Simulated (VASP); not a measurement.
# TlNi2S2: the relaxed cell at several levels of theory, part 2 of 3

Which functional gives which lattice for TlNi2S2? The starting structure is a measured crystal structure from the Crystallography Open Database. The first relaxation on each setting starts from this cell expanded by 3 % in volume.

VASP 6.6.1.

Results so far: PBEsol 17.30 Å³ an atom; LDA 16.69 Å³ an atom.

### Step 4. Relaxation with PBE

Level of this step: PBE, spin-polarised from an antiferromagnetic start; plane waves and PAW (Tl_d, Ni, S) (VASP).

PBE, the usual starting point, adds the gradient of the density.

File INCAR:

```
SYSTEM = TlNi2S2
PREC = Accurate
ENCUT = 450
EDIFF = 1E-06
NELM = 100
ISMEAR = 1
SIGMA = 0.15
LREAL = .FALSE.
ALGO = Normal
GGA = PE
NBANDS = 31
ISPIN = 2
MAGMOM = 0 1 -1 0 0
LASPH = .TRUE.
LMAXMIX = 4
LORBIT = 11
LWAVE = .FALSE.
LCHARG = .FALSE.
KPAR = 8
IBRION = 2
NSW = 50
ISIF = 3
EDIFFG = -0.006
```

File POSCAR:

```
TlNi2S2
1.0
    0.0000000000     -3.8295469963      0.0000000000
   -3.8295469963      0.0000000000      0.0000000000
    1.9147734982     -1.9147734982     -6.4482219334
Tl Ni S
1 2 2
Direct
    0.0000000000      0.0000000000      0.0000000000
    0.2500000000      0.2500000000      0.5000000000
    0.7500000000      0.7500000000      0.5000000000
    0.6400000000      0.3600000000      0.7200000000
    0.3600000000      0.6400000000      0.2800000000
```

File KPOINTS:

```
Automatic mesh
0
Gamma
8 8 8
0 0 0
```

PAW data sets: Tl_d, Ni and S (PBE family, release 64).

Run with:

```console
$ mpirun -np 8 vasp_std
```

The log of the run:

```text
[banner, memory and clock lines left out]
running    8 mpi-ranks, on    1 nodes
[...]
[... a notice as in an earlier step ...]

 LDA part: xc-table for (Slater+PW92), standard interpolation
 POSCAR, INCAR and KPOINTS ok, starting setup
[...]
entering main loop
       N       E                     dE             d eps       ncg     rms          rms(c)
DAV:   1     0.307567407163E+03    0.30757E+03   -0.18580E+04  7324   0.136E+03
DAV:   2     0.161261733301E+01   -0.30595E+03   -0.29053E+03  7519   0.328E+02
DAV:   3    -0.237509705277E+02   -0.25364E+02   -0.24564E+02  8773   0.102E+02
DAV:   4    -0.246600762197E+02   -0.90911E+00   -0.90430E+00  8233   0.191E+01
[...]
DAV:  16    -0.226043156724E+02   -0.29275E-05   -0.11317E-05  8725   0.259E-02    0.153E-02
DAV:  17    -0.226043167393E+02   -0.10670E-05   -0.22769E-05  5194   0.441E-02    0.404E-03
DAV:  18    -0.226043169648E+02   -0.22548E-06   -0.14292E-06  4394   0.815E-03
   1 F= -.22604317E+02 E0= -.22605651E+02  d E =-.226043E+02  mag=     0.0000
[...]
5 F= -.23077125E+02 E0= -.23077083E+02  d E =-.134032E+00  mag=     0.0000
   6 F= -.23077721E+02 E0= -.23077678E+02  d E =-.134628E+00  mag=     0.0000
   7 F= -.23078345E+02 E0= -.23078387E+02  d E =-.623963E-03  mag=    -0.0000
   8 F= -.23079970E+02 E0= -.23079968E+02  d E =-.224847E-02  mag=    -0.0000
   9 F= -.23081372E+02 E0= -.23081236E+02  d E =-.140207E-02  mag=     0.0000
  10 F= -.23082559E+02 E0= -.23082254E+02  d E =-.258921E-02  mag=    -0.0000
  11 F= -.23082932E+02 E0= -.23082334E+02  d E =-.296221E-02  mag=    -0.0000
  12 F= -.23083102E+02 E0= -.23082599E+02  d E =-.313215E-02  mag=    -0.0000
  13 F= -.23083100E+02 E0= -.23082591E+02  d E =-.313057E-02  mag=    -0.0000
  14 F= -.23083081E+02 E0= -.23082558E+02  d E =0.187057E-04  mag=     0.0000
  15 F= -.23083105E+02 E0= -.23082590E+02  d E =-.442692E-05  mag=    -0.0000
  16 F= -.23083117E+02 E0= -.23082604E+02  d E =-.122447E-04  mag=     0.0000
  17 F= -.23083128E+02 E0= -.23082616E+02  d E =-.232041E-04  mag=    -0.0000
  18 F= -.23083140E+02 E0= -.23082634E+02  d E =-.119069E-04  mag=     0.0000
 trial-energy change:   -0.000012  1 .order   -0.000008   -0.000010   -0.000006
 step:   1.0519(harm=  1.0519)  dis= 0.00032  next Energy=   -23.083140 (dE=-0.118E-04)
 reached required accuracy - stopping structural energy minimisation
```

Run time: 5 min. Hardware: 8 MPI ranks of Intel Xeon 6975P-C (Granite Rapids), shared host; peak memory 3.3 GiB; 39 min of CPU time.

Parts of OUTCAR (step 4):

```text
  Total        0.0211696      0.0211696      0.0082518     -0.0000000      0.0000000     -0.0000000
  in kB        0.3639000      0.3639000      0.1418455     -0.0000000      0.0000000     -0.0000000
  external PRESSURE =       0.2898819 kB  Pullay stress =       0.0000000 kB

 POSITION                                       TOTAL-FORCE (eV/Angst)
 -----------------------------------------------------------------------------------
      0.00000     -0.00000     -0.00000        -0.000000      0.000000     -0.000000
      0.00000     -1.90247     -3.21897         0.000000     -0.000000     -0.000000
     -1.90247     -3.80494     -3.21897        -0.000000      0.000000     -0.000000
      0.00000     -3.80494     -4.41761        -0.000000      0.000000      0.000514
     -1.90247     -1.90247     -2.02034         0.000000     -0.000000     -0.000514
 -----------------------------------------------------------------------------------
    total drift:                                0.000000     -0.000000      0.000000

  FREE ENERGIE OF THE ION-ELECTRON SYSTEM (eV)
  ---------------------------------------------------
  free  energy   TOTEN  =       -23.0831396469 eV

  energy  without entropy=      -23.0816230797  energy(sigma->0) =      -23.08263412

 magnetization (x)
# of ion       s       p       d       tot
------------------------------------------
    1        0.000   0.000   0.000   0.000
    2       -0.000  -0.000   0.000   0.000
    3        0.000   0.000  -0.000  -0.000
    4        0.000   0.000   0.000   0.000
    5        0.000   0.000   0.000   0.000
--------------------------------------------------
tot          0.000   0.000   0.000   0.000

[... 2 parts as in an earlier step ...]

[... 2 further parts left out ...]
[key lines of the parts left out:]
E-fermi :   6.5604
```

Logs of long relaxations may skip ionic steps without a mark.

With PBE the relaxed cell holds 18.641 Å³ an atom, +1.52 % against the measured cell, with a = 3.805 Å and c = 12.876 Å. That is +7.73 % from PBEsol.

### Step 5. Relaxation with PBEsol + D3(BJ)

D3 with Becke-Johnson damping keeps a finite attraction at short range. This run starts from the cell of an earlier relaxation, which isn't shown; the restart sets up the plane waves anew.

Changes to INCAR since step 4:

```diff
@@ -9,3 +9,4 @@
 ALGO = Normal
-GGA = PE
+GGA = PS
+IVDW = 12
 NBANDS = 31
```

File POSCAR:

```
TlNi2S2
1.0
    0.0000000000     -3.6928687463      0.0000000000
   -3.6928687463      0.0000000000      0.0000000000
    1.8464343732     -1.8464343732     -6.0396006830
Tl Ni S
1 2 2
Direct
    0.0000000000      0.0000000000      0.0000000000
    0.2500000000      0.2500000000      0.5000000000
    0.7500000000      0.7500000000      0.5000000000
    0.6497577955      0.3502422045      0.7004844090
    0.3502422045      0.6497577955      0.2995155910
```

KPOINTS is that of step 4.

Run with:

```console
$ mpirun -np 8 vasp_std
```

The log of the run:

```text
[banner, memory and clock lines left out]
running    8 mpi-ranks, on    1 nodes
[...]
[... a notice as in an earlier step ...]

 [... a notice as in an earlier step ...]

 LDA part: xc-table for (Slater+PW92), standard interpolation
 POSCAR, INCAR and KPOINTS ok, starting setup
[...]
entering main loop
       N       E                     dE             d eps       ncg     rms          rms(c)
DAV:   1     0.317091103604E+03    0.31709E+03   -0.18801E+04  7324   0.141E+03
DAV:   2    -0.479338073066E+00   -0.31757E+03   -0.30125E+03  7463   0.340E+02
DAV:   3    -0.268320245999E+02   -0.26353E+02   -0.25607E+02  8696   0.107E+02
DAV:   4    -0.277583670660E+02   -0.92634E+00   -0.92217E+00  8397   0.195E+01
[...]
DAV:  14    -0.254972461936E+02   -0.22516E-05   -0.13236E-05 10691   0.334E-02    0.222E-02
DAV:  15    -0.254972451759E+02    0.10176E-05   -0.46133E-06  8192   0.300E-02    0.871E-03
DAV:  16    -0.254972452839E+02   -0.10793E-06   -0.15013E-06  5177   0.155E-02
   1 F= -.27262290E+02 E0= -.27261653E+02  d E =-.272623E+02  mag=    -0.0000
[...]
reached required accuracy - stopping structural energy minimisation
```

Run time: 37 s. Hardware: 8 MPI ranks; peak memory 3 GiB.

OUTCAR, selected parts (step 5):

```text
 Edisp (eV)   -1.76504

  Total       0.00670     0.00670    -0.01925     0.00000    -0.00000     0.00000
  in kB       0.13040     0.13040    -0.37446     0.00000    -0.00000     0.00000
  external pressure =       -0.04 kB  Pullay stress =        0.00 kB

 POSITION                                       TOTAL-FORCE (eV/Angst)
 -----------------------------------------------------------------------------------
      0.00000      0.00000      0.00000         0.000000      0.000000      0.000000
      0.00000     -1.84643     -3.01980        -0.000000      0.000000      0.000000
     -1.84643     -3.69287     -3.01980         0.000000     -0.000000     -0.000000
      0.00000     -3.69287     -4.23065        -0.000000      0.000000      0.001482
     -1.84643     -1.84643     -1.80895         0.000000     -0.000000     -0.001482
 -----------------------------------------------------------------------------------
    total drift:                                0.000000     -0.000000     -0.000000

  FREE ENERGIE OF THE ION-ELECTRON SYSTEM (eV)
  ---------------------------------------------------
  free  energy   TOTEN  =       -27.2622900318 eV

  energy  without entropy=      -27.2603784159  energy(sigma->0) =      -27.26165283

[... 3 parts as in an earlier step ...]

[... 2 further parts left out ...]
[key lines of the parts left out:]
E-fermi :   7.7709
```

With PBEsol + D3(BJ) the relaxed cell holds 16.473 Å³ an atom, -10.29 % against the measured cell, with a = 3.693 Å and c = 12.079 Å. That is -4.80 % from PBEsol.

### Step 6. Relaxation with r2SCAN

r2SCAN adds the kinetic-energy density, costs more than a GGA and is run with LASPH. This run starts from the cell of an earlier relaxation, which isn't shown; the restart sets up the plane waves anew.

Changes to INCAR since step 5:

```diff
@@ -9,4 +9,4 @@
 ALGO = Normal
-GGA = PS
-IVDW = 12
+METAGGA = R2SCAN
+LASPH = .TRUE.
 NBANDS = 31
@@ -14,3 +14,2 @@
 MAGMOM = 0 1 -1 0 0
-LASPH = .TRUE.
 LMAXMIX = 4
```

File POSCAR:

```
TlNi2S2
1.0
    0.0000000000     -3.7778026499      0.0000000000
   -3.7778026499      0.0000000000      0.0000000000
    1.8889013250     -1.8889013250     -6.3640936148
Tl Ni S
1 2 2
Direct
    0.0000000000      0.0000000000      0.0000000000
    0.2500000000      0.2500000000      0.5000000000
    0.7500000000      0.7500000000      0.5000000000
    0.6571047834      0.3428952166      0.6857904332
    0.3428952166      0.6571047834      0.3142095668
```

KPOINTS is that of step 5.

Run with:

```console
$ mpirun -np 8 vasp_std
```

The log of the run:

```text
[banner, memory and clock lines left out]
running    8 mpi-ranks, on    1 nodes
[...]
[... a notice as in an earlier step ...]

 [... a notice as in an earlier step ...]

 LDA part: xc-table for (None), standard interpolation
 POSCAR, INCAR and KPOINTS ok, starting setup
[...]
entering main loop
       N       E                     dE             d eps       ncg     rms          rms(c)
DAV:   1     0.241344723290E+03    0.24134E+03   -0.19153E+04  7316   0.141E+03
DAV:   2    -0.786196526236E+02   -0.31996E+03   -0.30320E+03  7596   0.340E+02
DAV:   3    -0.105244521482E+03   -0.26625E+02   -0.25924E+02  8703   0.109E+02
DAV:   4    -0.106140539667E+03   -0.89602E+00   -0.89248E+00  8411   0.195E+01
[...]
DAV:  16    -0.950886648595E+02   -0.53791E-05   -0.32815E-05 10530   0.583E-02    0.131E-02
DAV:  17    -0.950886666557E+02   -0.17962E-05   -0.30589E-05  8462   0.537E-02    0.446E-03
DAV:  18    -0.950886669874E+02   -0.33168E-06   -0.29054E-06  6012   0.124E-02
   1 F= -.95088667E+02 E0= -.95087834E+02  d E =-.950887E+02  mag=    -0.0000
[...]
reached required accuracy - stopping structural energy minimisation
```

The job ended after 85 s (8 MPI ranks; peak memory 3.1 GiB; 11 min of CPU time).

From OUTCAR (step 6):

```text
  Total       -0.0149177     -0.0149177     -0.0062332      0.0000000     -0.0000000      0.0000000
  in kB       -0.2631469     -0.2631469     -0.1099520      0.0000000     -0.0000000      0.0000000
  external PRESSURE =      -0.2120819 kB  Pullay stress =       0.0000000 kB

 POSITION                                       TOTAL-FORCE (eV/Angst)
 -----------------------------------------------------------------------------------
      0.00000      0.00000      0.00000        -0.000000     -0.000000      0.000000
      0.00000     -1.88890     -3.18205        -0.000000     -0.000000      0.000000
     -1.88890     -3.77780     -3.18205         0.000000      0.000000      0.000000
      0.00000     -3.77780     -4.36443        -0.000000      0.000000      0.005549
     -1.88890     -1.88890     -1.99966         0.000000     -0.000000     -0.005549
 -----------------------------------------------------------------------------------
    total drift:                               -0.000000     -0.000000     -0.000000

  FREE ENERGIE OF THE ION-ELECTRON SYSTEM (eV)
  ---------------------------------------------------
  free  energy   TOTEN  =       -95.0886669874 eV

  energy  without entropy=      -95.0861694868  energy(sigma->0) =      -95.08783449

 magnetization (x)
# of ion       s       p       d       tot
------------------------------------------
    1        0.000   0.000   0.000   0.000
    2       -0.000   0.000   0.001   0.001
    3        0.000  -0.000  -0.001  -0.001
    4        0.000   0.000   0.000   0.000
    5        0.000   0.000   0.000   0.000
--------------------------------------------------
tot          0.000   0.000   0.000   0.000

[... 2 parts as in an earlier step ...]

[... 2 further parts left out ...]
[key lines of the parts left out:]
E-fermi :   6.7884
```

With r2SCAN the relaxed cell holds 18.165 Å³ an atom, -1.07 % against the measured cell, with a = 3.778 Å and c = 12.728 Å. That is +4.98 % from PBEsol.

### Step 7. Relaxation with r2SCAN + rVV10

rVV10 adds a nonlocal correlation energy for dispersion. This run starts from the cell of an earlier relaxation, which isn't shown; the restart sets up the plane waves anew.

Changes to INCAR since step 6:

```diff
@@ -10,2 +10,6 @@
 METAGGA = R2SCAN
+LUSE_VDW = .TRUE.
+IVDW_NL = 2
+BPARAM = 11.95
+CPARAM = 0.0093
 LASPH = .TRUE.
```

File POSCAR:

```
TlNi2S2
1.0
    0.0000000000     -3.7612790726      0.0000000000
   -3.7612790726      0.0000000000      0.0000000000
    1.8806395364     -1.8806395364     -6.2706930438
Tl Ni S
1 2 2
Direct
    0.0000000000      0.0000000000      0.0000000000
    0.2500000000      0.2500000000      0.5000000000
    0.7500000000      0.7500000000      0.5000000000
    0.6552386961      0.3447613039      0.6895226078
    0.3447613039      0.6552386961      0.3104773922
```

KPOINTS is that of step 6.

Run with:

```console
$ mpirun -np 8 vasp_std
```

The log of the run:

```text
[banner, memory and clock lines left out]
running    8 mpi-ranks, on    1 nodes
[...]
[... a notice as in an earlier step ...]

|                                                                             |
|               ----> ADVICE to this user running VASP <----                  |
|                                                                             |
|     You have switched on vdW-DFT.                                           |
|     This routine was written and supplied by Jiri Klimes. We recommend      |
|     that you carefully read and cite the following publications:            |
|       J. Klimes, D.R. Bowler, A. Michelides                                 |
|          J. Phys.: Cond Matt. 22 022201 (2010)                              |
|       J. Klimes, D.R. Bowler, A. Michelides                                 |
|          Phys. Rev. B. 83, 195131 (2011)                                    |
|     and references therein.                                                 |
[...]
Total rVV10 correction in eV:      1.1181697    50.1626067
Total rVV10 correction in eV:      1.1181697    50.1626067
Total rVV10 correction in eV:      1.1181697    50.1626067
DAV:  17    -0.939592189350E+02   -0.67737E-06   -0.91392E-06  5449   0.305E-02
Total rVV10 correction in eV:      1.1181626    50.1626067
Total rVV10 correction in eV:      1.1181626    50.1626067
Total rVV10 correction in eV:      1.1181626    50.1626067
Total rVV10 correction in eV:      1.1181626    50.1626067
Total rVV10 correction in eV:      1.1181626    50.1626067
Total rVV10 correction in eV:      1.1181626    50.1626067
Total rVV10 correction in eV:      1.1181626    50.1626067
Total rVV10 correction in eV:      1.1181626    50.1626067
Total rVV10 correction in eV:      1.1181721    50.1626067
Total rVV10 correction in eV:      1.1181721    50.1626067
Total rVV10 correction in eV:      1.1181721    50.1626067
Total rVV10 correction in eV:      1.1181721    50.1626067
Total rVV10 correction in eV:      1.1181721    50.1626067
Total rVV10 correction in eV:      1.1181721    50.1626067
Total rVV10 correction in eV:      1.1181721    50.1626067
Total rVV10 correction in eV:      1.1181721    50.1626067
   1 F= -.93959219E+02 E0= -.93958465E+02  d E =-.939592E+02  mag=    -0.0000
[...]
reached required accuracy - stopping structural energy minimisation
```

The job ended after 1.8 min (8 MPI ranks; peak memory 4.3 GiB).

From OUTCAR (step 7):

```text
  Total       -0.0109013     -0.0109013      0.0192119      0.0000000      0.0000000     -0.0000000
  in kB       -0.1968797     -0.1968797      0.3469725      0.0000000      0.0000000     -0.0000000
  external PRESSURE =      -0.0155956 kB  Pullay stress =       0.0000000 kB

 POSITION                                       TOTAL-FORCE (eV/Angst)
 -----------------------------------------------------------------------------------
      0.00000      0.00000      0.00000         0.000000      0.000000      0.000000
      0.00000     -1.88064     -3.13535        -0.000000      0.000000      0.000000
     -1.88064     -3.76128     -3.13535         0.000000     -0.000000      0.000000
      0.00000     -3.76128     -4.32378        -0.000000      0.000000      0.004989
     -1.88064     -1.88064     -1.94691         0.000000     -0.000000     -0.004989
 -----------------------------------------------------------------------------------
    total drift:                               -0.000000     -0.000000     -0.000000

  FREE ENERGIE OF THE ION-ELECTRON SYSTEM (eV)
  ---------------------------------------------------
  free  energy   TOTEN  =       -93.9592189350 eV

  energy  without entropy=      -93.9569568539  energy(sigma->0) =      -93.95846491

[... 3 parts as in an earlier step ...]

[... 2 further parts left out ...]
[key lines of the parts left out:]
E-fermi :   7.0030
```

With r2SCAN + rVV10 the relaxed cell holds 17.743 Å³ an atom, -3.38 % against the measured cell, with a = 3.761 Å and c = 12.541 Å. That is +2.54 % from PBEsol.

(Part 2 of 3 ends here.)

[Lines on the potential files, build, host, timing and source positions are cut from VASP's logs without a mark.]

[Logs are printed without paths, hosts, clocks, repeated set-up lines and the standing remarks that a program may print on its own settings, such as how far it seeks lower states.]

[Hosts, paths, dates, database ids (printed as entryN), source tags and the programs' standing remarks are cut or masked in the printed files.]
